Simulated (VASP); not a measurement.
# TiRh (P4/mmm) in VASP: single point with PBEsol

Aim: the single point of TiRh with PBEsol.

Everything below comes from runs of VASP 6.6.1. Logs are shortened: lines on timing, memory, paths and dates and some standing lists are left out, and cuts for length are marked.

## (1) The cell of the first run

It takes space group P4/mmm (No. 123, tetragonal). The conventional cell has a = 2.988 Å, b = 2.988 Å, c = 3.350 Å, α = 90.00°, β = 90.00°, γ = 90.00°. Ti (site symmetry 4/mmm) has 8 Rh at 2.70 Å and 6 Ti at 2.99 to 3.35 Å within 3.6 Å. Rh (site symmetry 4/mmm) has 8 Ti at 2.70 Å and 6 Rh at 2.99 to 3.35 Å within 3.6 Å.

## (2) Single point, PBEsol

INCAR

```
SYSTEM = TiRh
PREC = Accurate
ENCUT = 500
EDIFF = 1E-6
ISMEAR = -1
SIGMA = 0.0272
LREAL = .FALSE.
LASPH = .TRUE.
NELM = 120
ALGO = Normal
ISIF = 2
LWAVE = .FALSE.
LCHARG = .FALSE.
GGA = PS
NBANDS = 20
GGA_COMPAT = .FALSE.
```

KPOINTS

```
regular mesh
0
G
  10 10 8
  0 0 0
```

POSCAR

```
TiRh
1.0
    2.9880000000      0.0000000000      0.0000000000
    0.0000000000      2.9880000000      0.0000000000
    0.0000000000      0.0000000000      3.3500000000
Ti Rh
1 1
Direct
    0.5000000000      0.5000000000      0.5000000000
    0.0000000000      0.0000000000      0.0000000000
```

Potentials or basis: VASP PAW PBE potentials, release 64 (Ti_sv, Rh_pv).

The run is started by

```sh
$ cat potpaw_PBE.64/Ti_sv/POTCAR potpaw_PBE.64/Rh_pv/POTCAR > POTCAR
$ mpirun -np 1 vasp_std > vasp.out
```

OUTCAR:

```text
SYSTEM = TiRh
   PREC = Accurate
   ENCUT = 500
   EDIFF = 1E-6
   ISMEAR = -1
   LREAL = .FALSE.
   LASPH = .TRUE.
   NELM = 120
   ISIF = 2
   GGA = PS

 ion  position               nearest neighbor table
   1  0.500  0.500  0.500-   2 2.70   2 2.70   2 2.70   2 2.70   2 2.70   2 2.70   2 2.70   2 2.70

   2  0.000  0.000  0.000-   1 2.70   1 2.70   1 2.70   1 2.70   1 2.70   1 2.70   1 2.70   1 2.70

  LATTYP: Found a simple tetragonal cell.
 ALAT       =     2.9880000000
 C/A-ratio  =     1.1211512718

  Lattice vectors:

 A1 = (   2.9880000000,   0.0000000000,   0.0000000000)
 A2 = (   0.0000000000,   2.9880000000,   0.0000000000)
 A3 = (   0.0000000000,   0.0000000000,   3.3500000000)

Analysis of symmetry for initial positions (statically):
=====================================================================
 Subroutine PRICEL returns:
 Original cell was already a primitive cell.

 Routine SETGRP: Setting up the symmetry group for a
 simple tetragonal supercell.

 Subroutine GETGRP returns: Found 16 space group operations
 (whereof 16 operations were pure point group operations)
 out of a pool of 16 trial point group operations.

The static configuration has the point symmetry D_4h.

Analysis of symmetry for dynamics (positions and initial velocities):
=====================================================================
 Subroutine PRICEL returns:
 Original cell was already a primitive cell.

 Routine SETGRP: Setting up the symmetry group for a
 simple tetragonal supercell.

 Subroutine GETGRP returns: Found 16 space group operations
 (whereof 16 operations were pure point group operations)
 out of a pool of 16 trial point group operations.

The dynamic configuration has the point symmetry D_4h.

 Subroutine INISYM returns: Found 16 space group operations
 (whereof 16 operations are pure point group operations),
 and found     1 'primitive' translations

----------------------------------------------------------------------------------------

                                     Primitive cell

  volume of cell :      29.9093

  direct lattice vectors                    reciprocal lattice vectors
     2.988000000  0.000000000  0.000000000     0.334672021  0.000000000  0.000000000
     0.000000000  2.988000000  0.000000000     0.000000000  0.334672021  0.000000000
     0.000000000  0.000000000  3.350000000     0.000000000  0.000000000  0.298507463

  length of vectors
     2.988000000  2.988000000  3.350000000     0.334672021  0.334672021  0.298507463

  position of ions in fractional coordinates (direct lattice)
     0.500000000  0.500000000  0.500000000
     0.000000000  0.000000000  0.000000000

  ion indices of the primitive-cell ions
   primitive index   ion index
                 1           1
                 2           2

----------------------------------------------------------------------------------------

 KPOINTS: regular mesh

Automatic generation of k-mesh.
 Grid dimensions read from file:
 generate k-points for:   10   10    8

 Generating k-lattice:

  Cartesian coordinates                     Fractional coordinates (reciprocal lattice)
     0.033467202  0.000000000  0.000000000     0.100000000  0.000000000  0.000000000
     0.000000000  0.033467202  0.000000000     0.000000000  0.100000000  0.000000000
     0.000000000  0.000000000  0.037313433     0.000000000  0.000000000  0.125000000

  Length of vectors
     0.033467202  0.033467202  0.037313433

  Shift w.r.t. Gamma in fractional coordinates (k-lattice)
     0.000000000  0.000000000  0.000000000

 Subroutine IBZKPT returns following result:
 ===========================================

 Found    105 irreducible k-points:

 Following reciprocal coordinates:
            Coordinates               Weight
  0.000000  0.000000  0.000000      1.000000
  0.100000  0.000000  0.000000      4.000000
  0.200000  0.000000  0.000000      4.000000
  0.300000  0.000000  0.000000      4.000000
  0.400000  0.000000  0.000000      4.000000
  0.500000  0.000000  0.000000      2.000000
[... 16 lines left out ...]
  0.100000  0.000000  0.125000      8.000000
  0.200000  0.000000  0.125000      8.000000
 [... further k-points ...]
   k-points           NKPTS =    105   k-points in BZ     NKDIM =    105   number of bands    NBANDS=     20
   number of dos      NEDOS =    301   number of ions     NIONS =      2
   total plane-waves  NPLWV =  13824
   dimension x,y,z NGX =    24 NGY =   24 NGZ =   24
   dimension x,y,z NGXF=    48 NGYF=   48 NGZF=   48
   ions per type =               1   1
   NGX,Y,Z   is equivalent  to a cutoff of  13.35, 13.35, 11.91 a.u.
   NGXF,Y,Z  is equivalent  to a cutoff of  26.71, 26.71, 23.82 a.u.
 SYSTEM =  TiRh
   PREC   = accura    normal or accurate (medium, high low for compatibility)
   ISTART =      0    job   : 0-new  1-cont  2-samecut
   ICHARG =      2    charge: 1-file 2-atom 10-const
   ISPIN  =      1    spin polarized calculation?
   LNONCOLLINEAR =      F non collinear calculations
   LSORBIT =      F    spin-orbit coupling
   LASPH  =      T    aspherical Exc in radial PAW
   ENCUT  =  500.0 eV  36.75 Ry    6.06 a.u.   5.45  5.45  6.11*2*pi/ulx,y,z
   NELM   =    120;   NELMIN=  2; NELMDL= -5     # of ELM steps
   EDIFF  = 0.1E-05   stopping-criterion for ELM
   LREAL  =      F    real-space projection
   EDIFFG = 0.1E-04   stopping-criterion for IOM
   NSW    =      0    number of steps for IOM
   IBRION =     -1    ionic relax: 0-MD 1-quasi-New 2-CG
   NFREE  =      0    steps in history (QN), initial steepest desc. (CG)
   ISIF   =      2    stress and relaxation
   ISYM   =      2    0-nonsym 1-usesym 2-fastsym
   POTIM  = 0.5000    time-step for ionic-motion
   TEBEG  =    0.0;   TEEND  =   0.0 temperature during run
   PSTRESS=    0.0 pullay stress
   NELECT =      27.0000    total number of electrons
   NUPDOWN=      -1.0000    fix difference up-down
   EMIN   =  10.00;   EMAX   =-10.00  energy-range for DOS
   EFERMI =   0.00;   METHOD = LEGACY
   ISMEAR =    -1;   SIGMA  =   0.03  broadening in eV -4-tet -1-fermi 0-gaus
   EFERMI_NEDOS =   21; number of points for ismear=-14 and -15
   IALGO  =     38    algorithm
   IMIX   =      4    mixing-type and parameters
     AMIX     =   0.40;   BMIX     =  1.00
     AMIX_MAG =   1.60;   BMIX_MAG =  1.00
  volume/ion in A,a.u.               =      14.95       100.92
  Fermi-wavevector in a.u.,A,eV,Ry     =   1.582198  2.989920 34.060139  2.503350
  Thomas-Fermi vector in A             =   2.682157
   LORBIT       =      0    0 simple, 1 ext, 2 COOP (PROOUT), +10 PAW based schemes
   GGA     = PS    functional components
   LHFCALC =     F    Hartree Fock is set to
   AEXX    =    0.0000 exact exchange contribution
   IVDW    =     0    specifies the selected vdW correction
   LEPSILON=     F    determine dielectric tensor
   LRPA    =     F    only Hartree local field effects (RPA)
 non-spin polarized calculation
  energy-cutoff  :      500.00
  volume of cell :       29.91
 maximum number of plane-waves:       780
 NGX is ok and might be reduce to    24
   NGX = 11   NGY = 11   NGZ = 13

 number of electron      26.9999984 magnetization

 Free energy of the ion-electron system (eV)
  ---------------------------------------------------
  ext. energy  EPLUGINS =         0.00000000
  ---------------------------------------------------
  free energy    TOTEN  =       -17.93406123 eV

  energy without entropy =      -17.92671693  energy(sigma->0) =      -17.93038908

 E-fermi :  10.5749     XC(G=0): -13.0299

 val. band max:       10.5666191986   @ k =   0.1000   0.1000   0.3750
 cond. band min:      10.5822907583   @ k =   0.2000   0.1000   0.5000
 fundamental gap:      0.0156715596
 Fermi energy:        10.5749185171

 k-point     1 :       0.0000    0.0000    0.0000
  band No.  band energies     occupation
      1     -46.6730      2.00000
      2     -36.1079      2.00000
      3     -36.1059      2.00000
      4     -36.1059      2.00000
      5     -22.9548      2.00000
      6     -22.8559      2.00000
[... 12 lines left out ...]
     19      17.0432      0.00000
     20      20.4168      0.00000

 k-point     2 :       0.1000    0.0000    0.0000
  band No.  band energies     occupation
      1     -46.6704      2.00000
      2     -36.1181      2.00000
      3     -36.1063      2.00000
      4     -36.1047      2.00000
      5     -22.9538      2.00000
      6     -22.8848      2.00000
[... 12 lines left out ...]
     19      17.7671      0.00000
     20      19.5496      0.00000

 k-point     3 :       0.2000    0.0000    0.0000
  band No.  band energies     occupation
      1     -46.6635      2.00000
      2     -36.1498      2.00000
      3     -36.1023      2.00000
      4     -36.1014      2.00000
      5     -22.9600      2.00000
      6     -22.9510      2.00000
[... 12 lines left out ...]
     19      17.7370      0.00000
     20      19.3634      0.00000

 k-point     4 :       0.3000    0.0000    0.0000
  band No.  band energies     occupation
      1     -46.6550      2.00000
      2     -36.1888      2.00000
      3     -36.0974      2.00000
      4     -36.0973      2.00000
      5     -23.0518      2.00000
      6     -22.9475      2.00000
[... 12 lines left out ...]
     19      15.8975      0.00000
     20      21.3069      0.00000

 k-point     5 :       0.4000    0.0000    0.0000
  band No.  band energies     occupation
      1     -46.6481      2.00000
      2     -36.2201      2.00000
      3     -36.0940      2.00000
      4     -36.0933      2.00000
      5     -23.1253      2.00000
      6     -22.9447      2.00000
[... 12 lines left out ...]
     19      14.6206      0.00000
     20      23.3760      0.00000

 k-point     6 :       0.5000    0.0000    0.0000
  band No.  band energies     occupation
      1     -46.6455      2.00000
      2     -36.2321      2.00000
      3     -36.0928      2.00000
      4     -36.0918      2.00000
      5     -23.1532      2.00000
      6     -22.9437      2.00000
[... 12 lines left out ...]
     19      14.2339      0.00000
     20      24.9781      0.00000

 k-point     7 :       0.1000    0.1000    0.0000
  band No.  band energies     occupation
      1     -46.6677      2.00000
      2     -36.1177      2.00000
      3     -36.1161      2.00000
      4     -36.1048      2.00000
      5     -22.9525      2.00000
      6     -22.8863      2.00000
[... 12 lines left out ...]
     19      18.3120      0.00000
     20      19.8655      0.00000
[... 277 lines left out ...]
 k-point    20 :       0.5000    0.4000    0.0000
  band No.  band energies     occupation
      1     -46.6164      2.00000
      2     -36.2290      2.00000
      3     -36.2159      2.00000
      4     -36.0802      2.00000
      5     -23.1027      2.00000
      6     -23.0732      2.00000
[... 12 lines left out ...]
     19      13.7232      0.00000
     20      20.0488      0.00000

 k-point    21 :       0.5000    0.5000    0.0000
  band No.  band energies     occupation
      1     -46.6133      2.00000
      2     -36.2287      2.00000
      3     -36.2287      2.00000
      4     -36.0789      2.00000
      5     -23.0974      2.00000
      6     -23.0974      2.00000
[... 12 lines left out ...]
     19      13.4243      0.00000
     20      19.5832      0.00000

 k-point    22 :       0.0000    0.0000    0.1250
  band No.  band energies     occupation
      1     -46.6725      2.00000
      2     -36.1117      2.00000
      3     -36.1053      2.00000
      4     -36.1053      2.00000
      5     -22.9719      2.00000
      6     -22.8563      2.00000
[... 12 lines left out ...]
     19      16.1143      0.00000
     20      21.0603      0.00000

 k-point    23 :       0.1000    0.0000    0.1250
  band No.  band energies     occupation
      1     -46.6698      2.00000
      2     -36.1179      2.00000
      3     -36.1101      2.00000
      4     -36.1040      2.00000
      5     -22.9703      2.00000
      6     -22.8845      2.00000
[... 12 lines left out ...]
     19      16.7655      0.00000
     20      20.1636      0.00000

 k-point    24 :       0.2000    0.0000    0.1250
  band No.  band energies     occupation
      1     -46.6627      2.00000
      2     -36.1499      2.00000
      3     -36.1068      2.00000
      4     -36.1008      2.00000
      5     -22.9696      2.00000
      6     -22.9545      2.00000
[... 12 lines left out ...]
     19      17.6482      0.00000
     20      18.8047      0.00000

 [... further k-points ...]

------------------------ aborting loop because EDIFF is reached ----------------------------------------

  FORCE on cell =-STRESS in cart. coord.  units (eV):
  Direction    XX          YY          ZZ          XY          YZ          ZX
  --------------------------------------------------------------------------------------
  -------------------------------------------------------------------------------------
  Total       -1.5419138     -1.5419138     -0.7392468      0.0000000      0.0000000      0.0000000
  in kB      -82.5970785    -82.5970785    -39.5998933      0.0000000      0.0000000      0.0000000
  external PRESSURE =     -68.2646835 kB  Pullay stress =       0.0000000 kB

 VOLUME and BASIS-vectors are now :
 -----------------------------------------------------------------------------
  energy-cutoff  :      500.00
  volume of cell :       29.91
      direct lattice vectors                 reciprocal lattice vectors
     2.988000000  0.000000000  0.000000000     0.334672021  0.000000000  0.000000000
     0.000000000  2.988000000  0.000000000     0.000000000  0.334672021  0.000000000
     0.000000000  0.000000000  3.350000000     0.000000000  0.000000000  0.298507463

 POSITION                                       TOTAL-FORCE (eV/Angst)
 -----------------------------------------------------------------------------------
      1.49400      1.49400      1.67500         0.000000      0.000000      0.000000
      0.00000      0.00000      0.00000         0.000000      0.000000      0.000000
 -----------------------------------------------------------------------------------
    total drift:                                0.000000      0.000000     -0.000000

  FREE ENERGIE OF THE ION-ELECTRON SYSTEM (eV)
  ---------------------------------------------------
  free  energy   TOTEN  =       -17.9340612292 eV

  energy  without entropy=      -17.9267169271  energy(sigma->0) =      -17.93038908
```

Run time: 20 s. Hardware: 1 thread of AMD EPYC 9R45 (Zen 5), shared host; peak memory 0.15 GiB.

What came out:

```
Free energy            : -17.9341 eV
Pressure               : -6.8 GPa
Band gap on the k mesh : zero (an odd number of electrons rules out a gap without spin polarisation)
```

Stress tensor (GPa, compression positive):
```
-8.26  0.00  0.00
 0.00 -8.26  0.00
 0.00  0.00 -3.96
```

Caveat: the cell stands under tension; the PAW data sets were made with another functional, which shifts forces and pressure a little.
